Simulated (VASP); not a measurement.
A run of VASP 6.6.1:

INCAR

```
SYSTEM = IrRu
PREC = Accurate ; ENCUT = 520
EDIFF = 1E-6 ; ISMEAR = 0
SIGMA = 0.1 ; LREAL = .FALSE.
LASPH = .TRUE. ; NELM = 100
ALGO = Fast ; ISIF = 2
LWAVE = .FALSE. ; LCHARG = .FALSE.
GGA = PS ; NBANDS = 18
```

KPOINTS

```
Automatic mesh
0
G
  18 18 18
  0 0 0
```

Contents of POSCAR:

```
IrRu
1.0
    1.3415508474      0.7745447429      4.3912958452
   -1.3415508474      0.7745447429      4.3912958452
    0.0000000000     -1.5490894858      4.3912958452
Ru Ir
1 1
Direct
    0.5000000000      0.5000000000      0.5000000000
    0.0000000000      0.0000000000      0.0000000000
```

Potentials or basis: VASP PAW PBE potentials, release 64 (Ru_pv, Ir).

The run is started by

```bash
$ cat potpaw_PBE.64/Ru_pv/POTCAR potpaw_PBE.64/Ir/POTCAR > POTCAR
$ mpirun -np 1 vasp_std > vasp.out
```

Hardware: 1 thread of Intel(R) Xeon(R) 6975P-C (Granite Rapids) (shared host).

Q: Estimate the wall time of this run.

A: Run time: 4.1 min on 1 thread of Intel(R) Xeon(R) 6975P-C (Granite Rapids) (shared host), peak memory 0.47 GiB. Counts: scf iterations 15, k points 580.
